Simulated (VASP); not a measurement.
# YZnSi in VASP: further runs

The runs below take YZnSi through work function, with PBE.

Everything below comes from runs of VASP 6.6.1. Logs are shortened: lines on timing, memory, paths and dates and some standing lists are left out, and cuts for length are marked.

## 1. The slab as given

The cell holds a slab with vacuum, 9 atoms: a = 4.082 Å, b = 4.082 Å, c = 25.179 Å, α = 90.00°, β = 90.00°, γ = 120.00°.

## 2. Work function, PBE

File INCAR:

```
SYSTEM = YZnSi
PREC     = Accurate       ! precision mode
ENCUT    = 520            ! plane-wave cutoff, eV
EDIFF    = 1E-6           ! SCF threshold, eV
ISMEAR   = -1             ! smearing method
SIGMA    = 0.05           ! smearing width, eV
LREAL    = .False.        ! projectors in reciprocal space
LASPH    = .True.         ! aspherical terms in the spheres
NELM     = 80             ! most SCF steps
ALGO     = Normal         ! electronic algorithm
ISIF     = 2              ! what is computed and relaxed
LWAVE    = .False.        ! write WAVECAR
LCHARG   = .False.        ! write CHGCAR
LDIPOL   = .True.       
IDIPOL   = 3            
DIPOL    = 0.5 0.5 0.487
GGA      = PE             ! functional
EFIELD   = -0.1         
LVHAR    = .True.       
LVACPOTAV= .True.
```

File KPOINTS:

```
regular mesh
0
Gamma
  8 8 1
  0 0 0
```

File POSCAR:

```
YZnSi
1.0
    4.0818030465      0.0000000000      0.0000000000
   -2.0409015232      3.5349451314      0.0000000000
    0.0000000000      0.0000000000     25.1787661000
Zn Si Y
3 3 3
Direct
    0.3333333300      0.6666666600      0.2978700374
    0.3333333300      0.6666666600      0.4595740075
    0.3333333300      0.6666666600      0.6212779776
    0.6666666700      0.3333333400      0.2978700374
    0.6666666700      0.3333333400      0.4595740075
    0.6666666700      0.3333333400      0.6212779776
    0.0000000000      0.0000000000      0.3787220224
    0.0000000000      0.0000000000      0.5404259925
    0.0000000000      0.0000000000      0.7021299626
```

Potentials or basis: VASP PAW PBE potentials, release 64 (Zn, Si, Y_sv).

Started as:

```bash
> cat potpaw_PBE.64/Zn/POTCAR potpaw_PBE.64/Si/POTCAR potpaw_PBE.64/Y_sv/POTCAR > POTCAR
> mpirun -np 1 vasp_std > vasp.out
```

OUTCAR:

```text
SYSTEM = YZnSi
   PREC = Accurate
   ENCUT = 520
   EDIFF = 1E-6
   ISMEAR = -1
   LREAL = .False.
   LASPH = .True.
   NELM = 80
   ISIF = 2
   GGA = PE

 ion  position               nearest neighbor table
   1  0.333  0.667  0.298-   4 2.36   4 2.36   4 2.36   7 3.11   7 3.11   7 3.11
   2  0.333  0.667  0.460-   5 2.36   5 2.36   5 2.36   8 3.11   7 3.11   8 3.11   8 3.11   7 3.11
                             7 3.11
   3  0.333  0.667  0.621-   6 2.36   6 2.36   6 2.36   9 3.11   8 3.11   9 3.11   9 3.11   8 3.11
                             8 3.11
   4  0.667  0.333  0.298-   1 2.36   1 2.36   1 2.36   7 3.11   7 3.11   7 3.11
   5  0.667  0.333  0.460-   2 2.36   2 2.36   2 2.36   8 3.11   7 3.11   8 3.11   8 3.11   7 3.11
                             7 3.11
   6  0.667  0.333  0.621-   3 2.36   3 2.36   3 2.36   9 3.11   8 3.11   9 3.11   9 3.11   8 3.11
                             8 3.11
   7  0.000  0.000  0.379-   1 3.11   4 3.11   2 3.11   5 3.11   1 3.11   4 3.11   4 3.11   1 3.11
                             5 3.11   2 3.11   5 3.11   2 3.11   8 4.07
   8  0.000  0.000  0.540-   2 3.11   5 3.11   3 3.11   6 3.11   2 3.11   5 3.11   5 3.11   2 3.11
                             6 3.11   3 3.11   6 3.11   3 3.11   7 4.07   9 4.07
   9  0.000  0.000  0.702-   3 3.11   6 3.11   6 3.11   3 3.11   6 3.11   3 3.11   8 4.07

  LATTYP: Found a hexagonal cell.
 ALAT       =     4.0818030465
 C/A-ratio  =     6.1685401802

  Lattice vectors:

 A1 = (   4.0818030465,   0.0000000000,   0.0000000000)
 A2 = (  -2.0409015232,   3.5349451314,   0.0000000000)
 A3 = (   0.0000000000,   0.0000000000,  25.1787661000)

Analysis of symmetry for initial positions (statically):
=====================================================================
 Subroutine PRICEL returns:
 Original cell was already a primitive cell.

 Routine SETGRP: Setting up the symmetry group for a
 hexagonal supercell.

 Subroutine GETGRP returns: Found  6 space group operations
 (whereof  6 operations were pure point group operations)
 out of a pool of 24 trial point group operations.

The static configuration has the point symmetry C_3v.

Analysis of symmetry for dynamics (positions and initial velocities):
=====================================================================
 An external electric field (EFIELD) may reduce the allowed symmetry operations
 Subroutine PRICEL returns:
 Original cell was already a primitive cell.

 Routine SETGRP: Setting up the symmetry group for a
[... 114 lines left out ...]
   TEBEG  =    0.0;   TEEND  =   0.0 temperature during run
   PSTRESS=    0.0 pullay stress
   NELECT =      81.0000    total number of electrons
   NUPDOWN=      -1.0000    fix difference up-down
   EMIN   =  10.00;   EMAX   =-10.00  energy-range for DOS
   EFERMI =   0.00;   METHOD = LEGACY
   ISMEAR =    -1;   SIGMA  =   0.05  broadening in eV -4-tet -1-fermi 0-gaus
   EFERMI_NEDOS =   21; number of points for ismear=-14 and -15
   IALGO  =     38    algorithm
   IMIX   =      4    mixing-type and parameters
     AMIX     =   0.40;   BMIX     =  1.00
     AMIX_MAG =   1.60;   BMIX_MAG =  1.00
  volume/ion in A,a.u.               =      40.37       272.41
  Fermi-wavevector in a.u.,A,eV,Ry     =   0.992690  1.875911 13.407624  0.985433
  Thomas-Fermi vector in A             =   2.124519
   LORBIT       =      0    0 simple, 1 ext, 2 COOP (PROOUT), +10 PAW based schemes
   GGA     = PE    functional components
   LHFCALC =     F    Hartree Fock is set to
   AEXX    =    0.0000 exact exchange contribution
   IVDW    =     0    specifies the selected vdW correction
   LEPSILON=     F    determine dielectric tensor
   LRPA    =     F    only Hartree local field effects (RPA)
 non-spin polarized calculation
  energy-cutoff  :      520.00
  volume of cell :      363.30
 maximum number of plane-waves:      9831
   NGX = 15   NGY = 15   NGZ = 93

 dipolmoment           0.000000      0.000000      0.070491 electrons x Angstroem

 number of electron      81.0000067 magnetization

 dipolmoment           0.000000      0.000000     -0.229617 electrons x Angstroem

 Free energy of the ion-electron system (eV)
  ---------------------------------------------------
  ext. energy  EPLUGINS =         0.00000000
  ---------------------------------------------------
  free energy    TOTEN  =       -41.73559060 eV

  energy without entropy =      -41.68578414  energy(sigma->0) =      -41.71068737

 E-fermi :   0.2205     XC(G=0):  -5.9771

 val. band max:        0.1779534524   @ k =   0.2500   0.1250   0.0000
 cond. band min:       0.2352341657   @ k =   0.2500   0.2500   0.0000
 fundamental gap:      0.0572807134
 Fermi energy:         0.2205269210

 k-point     1 :       0.0000    0.0000    0.0000
  band No.  band energies     occupation
      1     -43.3148      2.00000
      2     -42.3072      2.00000
      3     -42.1975      2.00000
      4     -23.3984      2.00000
      5     -23.1467      2.00000
      6     -23.1467      2.00000
[... 499 lines left out ...]
     47       3.1920      0.00000
     48       3.3614      0.00000

------------------------ aborting loop because EDIFF is reached ----------------------------------------

  FORCE on cell =-STRESS in cart. coord.  units (eV):
  Direction    XX          YY          ZZ          XY          YZ          ZX
  --------------------------------------------------------------------------------------
  -------------------------------------------------------------------------------------
  Total        0.1769501      0.1769501     -1.1171483      0.0000000      0.0000000      0.0000000
  in kB        0.7803552      0.7803552     -4.9266562      0.0000000      0.0000000      0.0000000
  external PRESSURE =      -1.1219820 kB  Pullay stress =       0.0000000 kB

 VOLUME and BASIS-vectors are now :
 -----------------------------------------------------------------------------
  energy-cutoff  :      520.00
  volume of cell :      363.30
      direct lattice vectors                 reciprocal lattice vectors
     4.081803047  0.000000000  0.000000000     0.244989773  0.141444911  0.000000000
    -2.040901523  3.534945131  0.000000000     0.000000000  0.282889822  0.000000000
     0.000000000  0.000000000 25.178766100     0.000000000  0.000000000  0.039716005

 POSITION                                       TOTAL-FORCE (eV/Angst)
 -----------------------------------------------------------------------------------
      0.00000      2.35663      7.50000         0.000000      0.000000     -0.117742
      0.00000      2.35663     11.57151         0.000000      0.000000      0.122144
      0.00000      2.35663     15.64301        -0.000000     -0.000000      0.150934
      2.04090      1.17832      7.50000        -0.000000      0.000000      0.586666
      2.04090      1.17832     11.57151        -0.000000      0.000000      0.131160
      2.04090      1.17832     15.64301         0.000000     -0.000000      0.207223
      0.00000      0.00000      9.53575         0.000000      0.000000     -0.764898
      0.00000      0.00000     13.60726         0.000000      0.000000      0.070414
      0.00000      0.00000     17.67877         0.000000      0.000000     -0.385902
 -----------------------------------------------------------------------------------
    total drift:                                0.000006      0.000017      0.000803

  FREE ENERGIE OF THE ION-ELECTRON SYSTEM (eV)
  ---------------------------------------------------
  free  energy   TOTEN  =       -41.7355905998 eV

  energy  without entropy=      -41.6857841403  energy(sigma->0) =      -41.71068737
```

OSZICAR:

```text
N       E                     dE             d eps       ncg     rms          rms(c)
DAV:   1     0.589173829616E+03    0.58917E+03   -0.36558E+04   992   0.159E+03
DAV:   2     0.128763263763E+02   -0.57630E+03   -0.55969E+03  1048   0.409E+02
DAV:   3    -0.429033237478E+02   -0.55780E+02   -0.54861E+02  1320   0.124E+02
[... 46 lines left out ...]
DAV:  50    -0.417355848632E+02   -0.70798E-05   -0.26906E-06   792   0.951E-03    0.268E-02
DAV:  51    -0.417355875792E+02   -0.27160E-05   -0.23749E-06  1008   0.749E-03    0.146E-02
DAV:  52    -0.417355888419E+02   -0.12626E-05   -0.48471E-07   672   0.424E-03    0.139E-02
DAV:  53    -0.417355898672E+02   -0.10254E-05   -0.59029E-07   736   0.343E-03    0.107E-02
DAV:  54    -0.417355905998E+02   -0.73257E-06   -0.82370E-07   744   0.354E-03
   1 F= -.41735591E+02 E0= -.41710687E+02  d E =-.498065E-01
```

Run time: 11 min. Hardware: 1 thread of Intel Xeon Platinum 8488C (Sapphire Rapids), shared host; peak memory 0.53 GiB.

Results:

| Item | Value |
| --- | --- |
| Free energy | -41.7356 eV |
| Largest force | 0.765 eV/Å |
| Band gap on the k mesh | none (metal or under the smearing width) |

Forces in eV/Å, atoms in the order of the input:
```
Zn   0.000  0.000 -0.118
Zn   0.000  0.000  0.122
Zn   0.000  0.000  0.151
Si   0.000  0.000  0.587
Si   0.000  0.000  0.131
Si   0.000  0.000  0.207
Y    0.000  0.000 -0.765
Y    0.000  0.000  0.070
Y    0.000  0.000 -0.386
```

Levels at points of the mesh, in eV from the Fermi level:
```
           k point  band 38  band 39  band 40  band 41  band 42  band 43
(0.00, 0.00, 0.00)    -0.26     0.34     0.64     0.64     1.05     1.05
(0.50, 0.00, 0.00)    -1.03    -0.89    -0.66    -0.55     0.03     0.50
```

## 3. Work function, PBE

Changes to INCAR since step 2:

```diff
@@ -17,3 +17,3 @@
 GGA      = PE             ! functional
-EFIELD   = -0.1         
+EFIELD   = 0            
 LVHAR    = .True.
```

KPOINTS is that of step 2.

POSCAR is that of step 2.

Potentials or basis: VASP PAW PBE potentials, release 64 (Zn, Si, Y_sv).

Started as:

```bash
> cat potpaw_PBE.64/Zn/POTCAR potpaw_PBE.64/Si/POTCAR potpaw_PBE.64/Y_sv/POTCAR > POTCAR
> mpirun -np 1 vasp_std > vasp.out
```

OUTCAR:

```text
SYSTEM = YZnSi
   PREC = Accurate
   ENCUT = 520
   EDIFF = 1E-6
   ISMEAR = -1
   LREAL = .False.
   LASPH = .True.
   NELM = 80
   ISIF = 2
   GGA = PE

 ion  position               nearest neighbor table
   1  0.333  0.667  0.298-   4 2.36   4 2.36   4 2.36   7 3.11   7 3.11   7 3.11
   2  0.333  0.667  0.460-   5 2.36   5 2.36   5 2.36   8 3.11   7 3.11   8 3.11   8 3.11   7 3.11
                             7 3.11
   3  0.333  0.667  0.621-   6 2.36   6 2.36   6 2.36   9 3.11   8 3.11   9 3.11   9 3.11   8 3.11
                             8 3.11
   4  0.667  0.333  0.298-   1 2.36   1 2.36   1 2.36   7 3.11   7 3.11   7 3.11
   5  0.667  0.333  0.460-   2 2.36   2 2.36   2 2.36   8 3.11   7 3.11   8 3.11   8 3.11   7 3.11
                             7 3.11
   6  0.667  0.333  0.621-   3 2.36   3 2.36   3 2.36   9 3.11   8 3.11   9 3.11   9 3.11   8 3.11
                             8 3.11
   7  0.000  0.000  0.379-   1 3.11   4 3.11   2 3.11   5 3.11   1 3.11   4 3.11   4 3.11   1 3.11
                             5 3.11   2 3.11   5 3.11   2 3.11   8 4.07
   8  0.000  0.000  0.540-   2 3.11   5 3.11   3 3.11   6 3.11   2 3.11   5 3.11   5 3.11   2 3.11
                             6 3.11   3 3.11   6 3.11   3 3.11   7 4.07   9 4.07
   9  0.000  0.000  0.702-   3 3.11   6 3.11   6 3.11   3 3.11   6 3.11   3 3.11   8 4.07

  LATTYP: Found a hexagonal cell.
 ALAT       =     4.0818030465
 C/A-ratio  =     6.1685401802

  Lattice vectors:

 A1 = (   4.0818030465,   0.0000000000,   0.0000000000)
 A2 = (  -2.0409015232,   3.5349451314,   0.0000000000)
 A3 = (   0.0000000000,   0.0000000000,  25.1787661000)

Analysis of symmetry for initial positions (statically):
=====================================================================
 Subroutine PRICEL returns:
 Original cell was already a primitive cell.

 Routine SETGRP: Setting up the symmetry group for a
 hexagonal supercell.

 Subroutine GETGRP returns: Found  6 space group operations
 (whereof  6 operations were pure point group operations)
 out of a pool of 24 trial point group operations.

The static configuration has the point symmetry C_3v.

Analysis of symmetry for dynamics (positions and initial velocities):
=====================================================================
 Subroutine PRICEL returns:
 Original cell was already a primitive cell.

[... 148 lines left out ...]

 Free energy of the ion-electron system (eV)
  ---------------------------------------------------
  ext. energy  EPLUGINS =         0.00000000
  ---------------------------------------------------
  free energy    TOTEN  =       -41.71839016 eV

  energy without entropy =      -41.66875187  energy(sigma->0) =      -41.69357102

 E-fermi :   0.1815     XC(G=0):  -5.9949

 val. band max:        0.1365052809   @ k =   0.2500   0.1250   0.0000
 cond. band min:       0.1965365876   @ k =   0.2500   0.2500   0.0000
 fundamental gap:      0.0600313067
 Fermi energy:         0.1815202342

 k-point     1 :       0.0000    0.0000    0.0000
  band No.  band energies     occupation
      1     -43.3497      2.00000
      2     -42.3476      2.00000
      3     -42.2372      2.00000
      4     -23.4321      2.00000
      5     -23.1823      2.00000
      6     -23.1823      2.00000
[... 499 lines left out ...]
     47       3.1527      0.00000
     48       3.3223      0.00000

------------------------ aborting loop because EDIFF is reached ----------------------------------------

  FORCE on cell =-STRESS in cart. coord.  units (eV):
  Direction    XX          YY          ZZ          XY          YZ          ZX
  --------------------------------------------------------------------------------------
  -------------------------------------------------------------------------------------
  Total        0.1689694      0.1689694     -1.1194899      0.0000000      0.0000000      0.0000000
  in kB        0.7451601      0.7451601     -4.9369826      0.0000000      0.0000000      0.0000000
  external PRESSURE =      -1.1488875 kB  Pullay stress =       0.0000000 kB

 VOLUME and BASIS-vectors are now :
 -----------------------------------------------------------------------------
  energy-cutoff  :      520.00
  volume of cell :      363.30
      direct lattice vectors                 reciprocal lattice vectors
     4.081803047  0.000000000  0.000000000     0.244989773  0.141444911  0.000000000
    -2.040901523  3.534945131  0.000000000     0.000000000  0.282889822  0.000000000
     0.000000000  0.000000000 25.178766100     0.000000000  0.000000000  0.039716005

 POSITION                                       TOTAL-FORCE (eV/Angst)
 -----------------------------------------------------------------------------------
      0.00000      2.35663      7.50000        -0.000000      0.000000     -0.120128
      0.00000      2.35663     11.57151         0.000000      0.000000      0.124488
      0.00000      2.35663     15.64301         0.000000      0.000000      0.150357
      2.04090      1.17832      7.50000        -0.000000      0.000000      0.597997
      2.04090      1.17832     11.57151        -0.000000      0.000000      0.134349
      2.04090      1.17832     15.64301        -0.000000      0.000000      0.210454
      0.00000      0.00000      9.53575        -0.000000     -0.000000     -0.774400
      0.00000      0.00000     13.60726        -0.000000      0.000000      0.064522
      0.00000      0.00000     17.67877        -0.000000      0.000000     -0.387639
 -----------------------------------------------------------------------------------
    total drift:                                0.000006      0.000017     -0.000548

  FREE ENERGIE OF THE ION-ELECTRON SYSTEM (eV)
  ---------------------------------------------------
  free  energy   TOTEN  =       -41.7183901632 eV

  energy  without entropy=      -41.6687518749  energy(sigma->0) =      -41.69357102

 vacuum level on the upper side and lower side of the slab         3.739         5.177
```

It took 12 min on 1 thread of Intel Xeon Platinum 8488C (Sapphire Rapids), shared host; peak memory 0.53 GiB.

Results:

| Quantity | Value |
| --- | --- |
| Free energy | -41.7184 eV |
| Largest force | 0.774 eV/Å |
| Band gap on the k mesh | none (metal or under the smearing width) |
| Work function of the upper face | 3.56 eV |
| Work function of the lower face | 5.00 eV |

Forces in eV/Å, atoms in the order of the input:
```
Zn   0.000  0.000 -0.120
Zn   0.000  0.000  0.124
Zn   0.000  0.000  0.150
Si   0.000  0.000  0.598
Si   0.000  0.000  0.134
Si   0.000  0.000  0.210
Y    0.000  0.000 -0.774
Y    0.000  0.000  0.065
Y    0.000  0.000 -0.388
```

Levels at points of the mesh, in eV from the Fermi level:
```csv
k point,band 38,band 39,band 40,band 41,band 42,band 43
"(0.00, 0.00, 0.00)",-0.26,0.33,0.64,0.64,1.05,1.05
"(0.50, 0.00, 0.00)",-1.03,-0.89,-0.66,-0.55,0.04,0.49
```
